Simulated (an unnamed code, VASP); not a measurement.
# BaMg2As2: VASP beside the unnamed code

Wanted: the spread between two codes on one cell, functional and k mesh.

Main program and level: unnamed code; plane waves, with VASP 6.6.1 beside it; single point at LDA.

### Step 1. Set-up

The structure is trigonal, space group P-3m1 (No. 164). The conventional cell has a = 4.493 Å, b = 4.493 Å, c = 7.770 Å, α = 90.00°, β = 90.00°, γ = 120.00°. Ba has 6 As at 3.36 Å nearest. As has 4 Mg at 2.70 to 2.71 Å and 3 Ba at 3.36 Å nearest. Mg has 4 As at 2.70 to 2.71 Å nearest. Farther neighbours are not listed.

### Step 2. The unnamed code: single point, LDA

The unnamed code runs on its default PAW (the set named soft_2) files.

With cell and atoms fixed, the geometry can't cause a difference; cores, projectors, grids and the points listed under the comparison can.

Contents of input.yaml:

```yaml
crystal:
  lattice:
    - [4.4929835553, 0.0, 0.0]
    - [-2.2464917776, 3.8910378977, 0.0]
    - [0.0, 0.0, 7.77005598]
  atoms:
    - { symbol: Ba, position: [0.0, 0.0, 0.0] }
    - { symbol: As, position: [0.3333333333, 0.6666666667, 0.27523528] }
    - { symbol: As, position: [0.6666666667, 0.3333333333, 0.72476472] }
    - { symbol: Mg, position: [0.3333333333, 0.6666666667, 0.6227365] }
    - { symbol: Mg, position: [0.6666666667, 0.3333333333, 0.3772635] }
hamiltonian:
  xc: lda
  pseudopotentials: { kind: paw }
kpoints:
  mp_grid: { grid: [5, 5, 3] }
scf:
  occupations: { method: gaussian, width: 0.01 }
  n_extra_bands: 5
output:
  forces: true
  stress: true
  eigenvalues: true
```

Command:

```
$ dft run input.yaml --threads 2 --pin off --max-ram 4608MiB --backend cpu --events-out ev --progress --plain --runs-dir out
```

Numbers of over 12 decimals in the logs are rounded to 6 here.

Log:

```text
scf.n_extra_bands = 5 over 30 filled bands (N_el = 60.0): the run solves 35 bands
Engine: dft, aarch64-unknown-linux-gnu
Pseudopotentials: kind: paw
Pseudopotential: Ba, paw, valence charge 10, recommended cutoff 420 eV (normal), Ba.paw
Pseudopotential: As, paw, valence charge 15, recommended cutoff 420 eV (normal), As.paw
Pseudopotential: Mg, paw, valence charge 10, recommended cutoff 420 eV (normal), Mg.paw
Functional definition: SPW92
  exchange = slater_x
  correlation = pw_c
Crystal: 5 atoms, lattice volume = 135.839 Å³
Basis set: ecut = 420 eV, 2635 PW (Γ)
Bands: 35, of which v1, the nominal top of the filled ones, is band 30 counted from 1 (29 counted from 0)
Symmetry: 12 space group operations
Space group: P-3m1 (ITA 164), of the structure as read, at distance tolerance 5.1e-5 Å
k-points: 12 of 75
Non-local potential: Ba, projectors of the file, l = 0: 3, l = 1: 2, l = 2: 2, l = 3: 2
Non-local potential: As, projectors of the file, l = 0: 2, l = 1: 2, l = 2: 3, l = 3: 1
Non-local potential: Mg, projectors of the file, l = 0: 3, l = 1: 2, l = 2: 1
PAW form: soft (Blöchl's): semilocal exchange-correlation on the pseudo side does not see the compensation charge
PAW frozen core: Ba, regenerated for the run's functional, and the local potential with it (the file was generated under x = pbe(κ = 0.804, μ = 0.219515), c = pbe(β = 0.066725))
PAW frozen core: As, regenerated for the run's functional, and the local potential with it (the file was generated under x = pbe(κ = 0.804, μ = 0.219515), c = pbe(β = 0.066725))
PAW frozen core: Mg, regenerated for the run's functional, and the local potential with it (the file was generated under x = pbe(κ = 0.804, μ = 0.219515), c = pbe(β = 0.066725))
PAW one-centre angular grid: Ba, 194 points (default); XC on 64 Gauss nodes
PAW one-centre angular grid: As, 590 points (default); XC on 64 Gauss nodes
PAW one-centre angular grid: Mg, 110 points (default); XC on 64 Gauss nodes
Initial density: superposition of atomic densities (neutral atoms: chi_scale 0, normalization atom), corrected by the library's trained network
Initial wavefunctions: pseudopotential atomic-orbital guess
Functional: x = slater, c = lda
SCF iter   1: F=—  HF=-19134.995880 eV  |F-HF|=—  |Δ(HF+E_count)|=         —  Δρ=5.12e-3  dr2=1.59e-2  ethr=1.77e-3  ⟨swp⟩=8.3  Hψ=1941  notcnv=0
preconditioner: auto → Resta (q_TF=auto, 2.381 Å⁻¹)  ε∞=3.6  [insulator: Δε(μ)=1.100 eV  Ē_g=9.259 eV  σ=0.010 eV  W_gap=1.00  n_scr=34 (ndim 8)  ℏωp=14.9 eV  f_vac=0.022  D(μ)=0.00/eV (n_scr^D=0)  ε∞_Penn≈3.6]
SCF iter   2: F=—  HF=-19134.987183 eV  |F-HF|=—  |Δ(HF+E_count)|=   8.70e-3  Δρ=2.34e-3  dr2=5.53e-3  ethr=2.66e-5  ⟨swp⟩=2.4  Hψ=934  notcnv=0  defer=12
SCF iter   3: F=—  HF=-19134.986110 eV  |F-HF|=—  |Δ(HF+E_count)|=   1.07e-3  Δρ=6.71e-4  dr2=8.13e-4  ethr=9.21e-6  ⟨swp⟩=3.0  Hψ=832  notcnv=0  defer=12
SCF iter   4: F=—  HF=-19134.986026 eV  |F-HF|=—  |Δ(HF+E_count)|=   8.41e-5  Δρ=2.32e-4  dr2=8.43e-5  ethr=1.36e-6  ⟨swp⟩=2.1  Hψ=790  notcnv=0  defer=12
SCF iter   5: F=—  HF=-19134.986021 eV  |F-HF|=—  |Δ(HF+E_count)|=   4.79e-6  Δρ=3.94e-5  dr2=2.88e-6  ethr=1.41e-7  ⟨swp⟩=1.2  Hψ=464  notcnv=0  defer=12
SCF iter   6: F=—  HF=-19134.986022 eV  |F-HF|=—  |Δ(HF+E_count)|=   7.47e-7  Δρ=1.08e-5  dr2=2.75e-7  ethr=4.80e-9  ⟨swp⟩=2.0  Hψ=736  notcnv=0  defer=12
SCF iter   7: F=-19134.986022 eV  HF=-19134.986022 eV  |F-HF|=4.53e-8  |Δ(HF+E_count)|=   1.26e-7  Δρ=4.65e-6  dr2=5.84e-8  ethr=1.67e-10  ⟨swp⟩=9.8  Hψ=2153  notcnv=0
SCF 1 converged in 7 iterations: F = -19134.986022 eV  dr2 = 5.84e-8
  greatest PAW one-centre occupation: 1.000 electrons in one spin orbital (limit 2), on the Mg atom at site 4 (counted from 0), in its partial waves of l = 1
SCF converged after 7 iterations
Free energy (F): -19134.986022 eV
Harris-Foulkes:  -19134.986022 eV  (|F-HF|=4.53e-8)
Internal energy: -19134.986022 eV  (E = F + TS)
E sigma→0 (E₀):  -19134.986022 eV
Fermi energy:    7.323034 eV
--- Per-component energies (eV) ---
  E_band       = -1265.882572
  E_kinetic    = 529.551790
  E_local      = -7942.430408  (includes V_loc(G=0)·N_el)
  E_nonlocal   = -1077.993502
  E_hartree    = 3620.011052
  E_xc         = -383.494539
  E_vxc        = -371.354689  (∫ρ·V_xc dr)
  E_paw        = -9108.369738  (= ΣΔE_a)
  E_vpaw       = 356.324556  (= ΣTr[D̂ρ^β])
  E_aug_tail   = 0.000018  (compensation charges beyond the density's cutoff)
  E_ewald      = -4776.994630
  E_core_change = 4.733934  (= ΣΔE_core)
  E_smearing   = -0.000000  (= −TS)
  E_closure    = 0.000000  (closes the sum)
  Σ components = -19134.986022   (vs F -19134.986022, Δ=0.00e0)
--- Forces (eV/Å), atoms counted from 1 ---
  atom   1  Ba     0.00000000     0.00000000     0.00000000
  atom   2  As    -0.00000000    -0.00000000    -0.14959984
  atom   3  As     0.00000000     0.00000000     0.14959984
  atom   4  Mg    -0.00000000    -0.00000000     0.02366771
  atom   5  Mg     0.00000000     0.00000000    -0.02366771
  max |Σ_I F_I| component: 2.78e-17 eV/Å
--- Stress (GPa, compression-positive) ---
       -2.594365      -0.000000       0.000000
       -0.000000      -2.594365       0.000000
       -0.000000       0.000000      -2.928755
  P = ⅓ Tr σ = -2.7058 GPa (-27.058 kbar)
--- Band table (eV; the first three rows and the last of 12) ---
  k-point 0: bands = [... 26 lower, 5.9148, 6.6988, 6.7643, 6.7643, 8.0124, 8.8306, 9.1442, 9.9882, ... 1 higher]
  k-point 1: bands = [... 26 lower, 6.0792, 6.0792, 6.4929, 6.4929, 8.6149, 9.1539, 9.8062, 9.8082, ... 1 higher]
  k-point 2: bands = [... 26 lower, 5.3527, 5.7986, 6.2718, 6.3766, 8.6367, 9.0097, 10.2606, 10.3522, ... 1 higher]
  k-point 11: bands = [... 26 lower, 4.7341, 5.2521, 5.4707, 5.9171, 8.7084, 9.6590, 10.4203, 10.7593, ... 1 higher]
```

Elapsed: 1.8 s, on 2 threads of Arm Neoverse V2, shared host; peak memory 0.4 GiB.

The run ends at a pressure of -2.71 GPa, with forces up to 0.15 eV/Å.

### Step 3. VASP: single point, LDA

The same cell, functional (in two slightly different forms), mesh and smearing now go to VASP, with its own data sets and cutoff.

Lines of VASP's logs that name or quote its potential files are left out.

Contents of INCAR:

```
SYSTEM = BaMg2As2
PREC = Accurate
ENCUT = 400
EDIFF = 1E-07
NELM = 100
ISMEAR = 0
SIGMA = 0.01
LREAL = .FALSE.
ALGO = Normal
GGA = CA
NBANDS = 18
LORBIT = 11
LWAVE = .FALSE.
LCHARG = .FALSE.
KPAR = 2
```

Contents of POSCAR:

```
BaMg2As2
1.0
    4.4929835553      0.0000000000      0.0000000000
   -2.2464917776      3.8910378977      0.0000000000
    0.0000000000      0.0000000000      7.7700559800
Ba As Mg
1 2 2
Direct
    0.0000000000      0.0000000000      0.0000000000
    0.3333333333      0.6666666667      0.2752352800
    0.6666666667      0.3333333333      0.7247647200
    0.3333333333      0.6666666667      0.6227365000
    0.6666666667      0.3333333333      0.3772635000
```

Contents of KPOINTS:

```
Automatic mesh
0
Gamma
5 5 3
0 0 0
```

Potentials, in the order of the species: Ba_sv_GW, As and Mg (PBE family, release 64).

Command:

```
$ mpirun -np 2 vasp_std
```

Log:

```text
[banner, memory and clock lines left out]
running    2 mpi-ranks, on    1 nodes
 distrk:  each k-point on    1 cores,    2 groups
 distr:  one band on    1 cores,    1 groups

 POSCAR found type information on POSCAR BaAsMg
 POSCAR found :  3 types and       5 ions
|                                                                             |
|               ----> ADVICE to this user running VASP <----                  |
|                                                                             |
|     You enforced a specific xc type in the INCAR file but a different       |
|     [... a line on the potential file left out ...]
|     I HOPE YOU KNOW WHAT YOU ARE DOING!                                     |
|                                                                             |

 LDA part: xc-table for (Slater(with rela. corr.)+CA(PZ))
 , standard interpolation
 POSCAR, INCAR and KPOINTS ok, starting setup
 FFT: planning ... GRIDC
 FFT: planning ... GRID_SOFT
 FFT: planning ... GRID
 WAVECAR not read
 entering main loop
       N       E                     dE             d eps       ncg     rms          rms(c)
DAV:   1     0.144312560171E+03    0.14431E+03   -0.75612E+03   432   0.897E+02
DAV:   2    -0.282226447862E+01   -0.14713E+03   -0.14371E+03   640   0.305E+02
DAV:   3    -0.236507893419E+02   -0.20829E+02   -0.19964E+02   704   0.939E+01
DAV:   4    -0.243118278611E+02   -0.66104E+00   -0.66032E+00   680   0.180E+01
DAV:   5    -0.243227563947E+02   -0.10929E-01   -0.10926E-01   728   0.292E+00    0.513E+00
DAV:   6    -0.230167115181E+02    0.13060E+01   -0.28353E+00   504   0.665E+00    0.230E+00
DAV:   7    -0.228975346248E+02    0.11918E+00   -0.12375E+00   744   0.588E+00    0.155E+00
DAV:   8    -0.228898343723E+02    0.77003E-02   -0.43609E-02   584   0.112E+00    0.126E+00
DAV:   9    -0.228844424961E+02    0.53919E-02   -0.99908E-03   704   0.747E-01    0.215E-01
DAV:  10    -0.228835177478E+02    0.92475E-03   -0.38757E-03   512   0.221E-01    0.129E-01
DAV:  11    -0.228835567602E+02   -0.39012E-04   -0.58413E-04   736   0.173E-01    0.327E-02
DAV:  12    -0.228835454673E+02    0.11293E-04   -0.46977E-05   512   0.284E-02    0.116E-02
DAV:  13    -0.228835466128E+02   -0.11455E-05   -0.31100E-06   720   0.146E-02    0.121E-02
DAV:  14    -0.228835464815E+02    0.13133E-06   -0.32933E-07   616   0.355E-03    0.394E-03
DAV:  15    -0.228835464868E+02   -0.53594E-08   -0.10187E-07   360   0.236E-03
   1 F= -.22883546E+02 E0= -.22883546E+02  d E =-.110913E-22
```

Parts of OUTCAR (step 3):

```text
ion  position               nearest neighbor table
   1  0.000  0.000  0.000-
   2  0.333  0.667  0.275-   4 2.70   5 2.71   5 2.71   5 2.71
   3  0.667  0.333  0.725-   5 2.70   4 2.71   4 2.71   4 2.71
   4  0.333  0.667  0.623-   2 2.70   3 2.71   3 2.71   3 2.71   5 3.22   5 3.22   5 3.22
   5  0.667  0.333  0.377-   3 2.70   2 2.71   2 2.71   2 2.71   4 3.22   4 3.22   4 3.22

  LATTYP: Found a hexagonal cell.
 ALAT       =     4.4929835553
 C/A-ratio  =     1.7293755662

 Subroutine GETGRP returns: Found 12 space group operations
 (whereof 12 operations were pure point group operations)

The static configuration has the point symmetry D_3d.

 Found     12 irreducible k-points:

   k-points           NKPTS =     12   k-points in BZ     NKDIM =     12   number of bands    NBANDS=     18

   dimension x,y,z NGX =    30 NGY =   30 NGZ =   54
   dimension x,y,z NGXF=    60 NGYF=   60 NGZF=  108

   ENCUT  =  400.0 eV  29.40 Ry    5.42 a.u.   7.33  7.33 12.67*2*pi/ulx,y,z

   NELECT =      24.0000    total number of electrons

 k-points in reciprocal lattice and weights: Automatic mesh
   0.00000000  0.00000000  0.00000000       0.013
   0.20000000 -0.00000000  0.00000000       0.080
   0.40000000 -0.00000000  0.00000000       0.080
   0.20000000  0.20000000  0.00000000       0.080
   0.40000000  0.20000000  0.00000000       0.080
   0.00000000  0.00000000  0.33333333       0.027
   0.20000000 -0.00000000  0.33333333       0.080
   0.00000000  0.20000000  0.33333333       0.080
   0.40000000 -0.00000000  0.33333333       0.080
   0.00000000  0.40000000  0.33333333       0.080
   0.20000000  0.20000000  0.33333333       0.160
   0.40000000  0.20000000  0.33333333       0.160

 average (electrostatic) potential at core
       1 -82.7927       2 -49.6195       3 -49.6195       4 -37.4335       5 -37.4335

 E-fermi :   3.0000

 k-point     1 :       0.0000    0.0000    0.0000
  band No.  band energies     occupation
    ...
      8       2.0789      2.00000
      9       2.0789      2.00000
     10       2.8699      2.00000
     11       2.9336      2.00000
     12       2.9336      2.00000
     13       4.2137      0.00000
     14       5.0166      0.00000
     15       5.3071      0.00000
     16       6.1458      0.00000
     17       6.1459      0.00000
    ...

 k-point     2 :       0.2000   -0.0000    0.0000
  band No.  band energies     occupation
    ...
      8       1.0446      2.00000
      9       1.5221      2.00000
     10       1.9624      2.00000
     11       2.4402      2.00000
     12       2.5433      2.00000
     13       4.7978      0.00000
     14       5.1897      0.00000
     15       6.4353      0.00000
     16       6.5105      0.00000
     17       6.6513      0.00000
    ...

 k-point     3 :       0.4000   -0.0000    0.0000
  band No.  band energies     occupation
    ...
      8       0.1704      2.00000
      9       1.3115      2.00000
     10       1.7757      2.00000
     11       1.8208      2.00000
     12       2.0797      2.00000
     13       4.0398      0.00000
     14       6.1444      0.00000
     15       6.6248      0.00000
     16       7.0572      0.00000
     17       7.6697      0.00000
    ...

  Total       -2.0810625     -2.0810625     -2.3413132     -0.0000000      0.0000000     -0.0000000
  in kB      -24.5454656    -24.5454656    -27.6150387     -0.0000000      0.0000000     -0.0000000
  external PRESSURE =     -25.5686566 kB  Pullay stress =       0.0000000 kB

  energy-cutoff  :      400.00
  volume of cell :      135.84
      direct lattice vectors                 reciprocal lattice vectors
     4.492983555  0.000000000  0.000000000     0.222569254  0.128500419  0.000000000
    -2.246491778  3.891037898  0.000000000     0.000000000  0.257000838  0.000000000
     0.000000000  0.000000000  7.770055980     0.000000000  0.000000000  0.128699201

 POSITION                                       TOTAL-FORCE (eV/Angst)
 -----------------------------------------------------------------------------------
      0.00000      0.00000      0.00000         0.000000      0.000000      0.000000
     -0.00000      2.59403      2.13859        -0.000000      0.000000     -0.166122
      2.24649      1.29701      5.63146        -0.000000      0.000000      0.166122
     -0.00000      2.59403      4.83870         0.000000      0.000000      0.029286
      2.24649      1.29701      2.93136         0.000000      0.000000     -0.029286
 -----------------------------------------------------------------------------------
    total drift:                                0.000000      0.000000     -0.000000

  FREE ENERGIE OF THE ION-ELECTRON SYSTEM (eV)
  ---------------------------------------------------
  free  energy   TOTEN  =       -22.8835464868 eV

  energy  without entropy=      -22.8835464868  energy(sigma->0) =      -22.88354649

 total charge
# of ion       s       p       d       f       tot
--------------------------------------------------
    1        1.883   4.489   0.130   0.013   6.515
    2        1.212   1.621   0.007   0.000   2.841
    3        1.212   1.621   0.007   0.000   2.841
    4        0.181   0.140   0.025   0.000   0.347
    5        0.181   0.140   0.025   0.000   0.347
--------------------------------------------------
tot          4.669   8.013   0.195   0.013  12.890

[... 3 further parts left out ...]
```

The PAW data sets were made with PBE, though LDA sets exist; this is a small mismatch.

### Step 4. Differences

Known differences besides the PAW data sets themselves: the two LDA forms differ slightly; the data sets hold 60 valence electrons in the unnamed code (default PAW (the set named soft_2) files) and 24 in VASP; the cutoff is 420 eV in the unnamed code and 400 eV in VASP; the unnamed code makes its cores anew for this functional, VASP keeps those of its PBE data sets. Total energies have different zeros and are not compared.

Compared:

```csv
quantity,unnamed code,VASP,difference
gap on the k mesh (eV),1.118,1.106,+0.011
```

Forces (eV/Å; atoms numbered as in POSCAR):

```csv
atom,"unnamed code x, y, z","VASP x, y, z"
Ba1,"0.000, 0.000, 0.000","0.000, 0.000, 0.000"
As2,"0.000, 0.000, -0.150","0.000, 0.000, -0.166"
As3,"0.000, 0.000, 0.150","0.000, 0.000, 0.166"
Mg4,"0.000, 0.000, 0.024","0.000, 0.000, 0.029"
Mg5,"0.000, 0.000, -0.024","0.000, 0.000, -0.029"
```

The forces differ by 6.4 meV/Å r.m.s., which is 10.3 % of the r.m.s. force of 0.06 eV/Å (both taken over all components).

### Step 5. Looking for the cause

An all-electron run, which needs no data sets, serves as referee.

```csv
run,r.m.s. force difference (meV/Å)
as above,6.4
The unnamed code's all-electron LAPW method,5.6
```

The further unnamed-code run took 9.2 s on 2 threads of Arm Neoverse V2, shared host.

### Step 6. What came out

```json
{"r.m.s. force difference (single point, LDA)": "6.4 meV/Å"}
```

What this shows: The r.m.s. force difference is 6.4 meV/Å (single point, LDA), within the 12 meV/Å picked in this series as the mark of a large difference. For single point, LDA: no further run halves the r.m.s. force difference; only the unnamed code's side was varied. The all-electron run, which needs no data set, lies 5.6 meV/Å from VASP, against 6.4 for the unnamed code's PAW result. Differences of this kind measure data sets and numerical settings, not the functional's error against experiment.

[Lines on the potential files, build, host, timing and source positions are cut from VASP's logs without a mark.]

[Logs are printed without paths, hosts, clocks, repeated set-up lines and the standing remarks that a program may print on its own settings, such as how far it seeks lower states.]

[Hosts, paths, dates, database ids (printed as entryN), source tags and the programs' standing remarks are cut or masked in the printed files.]
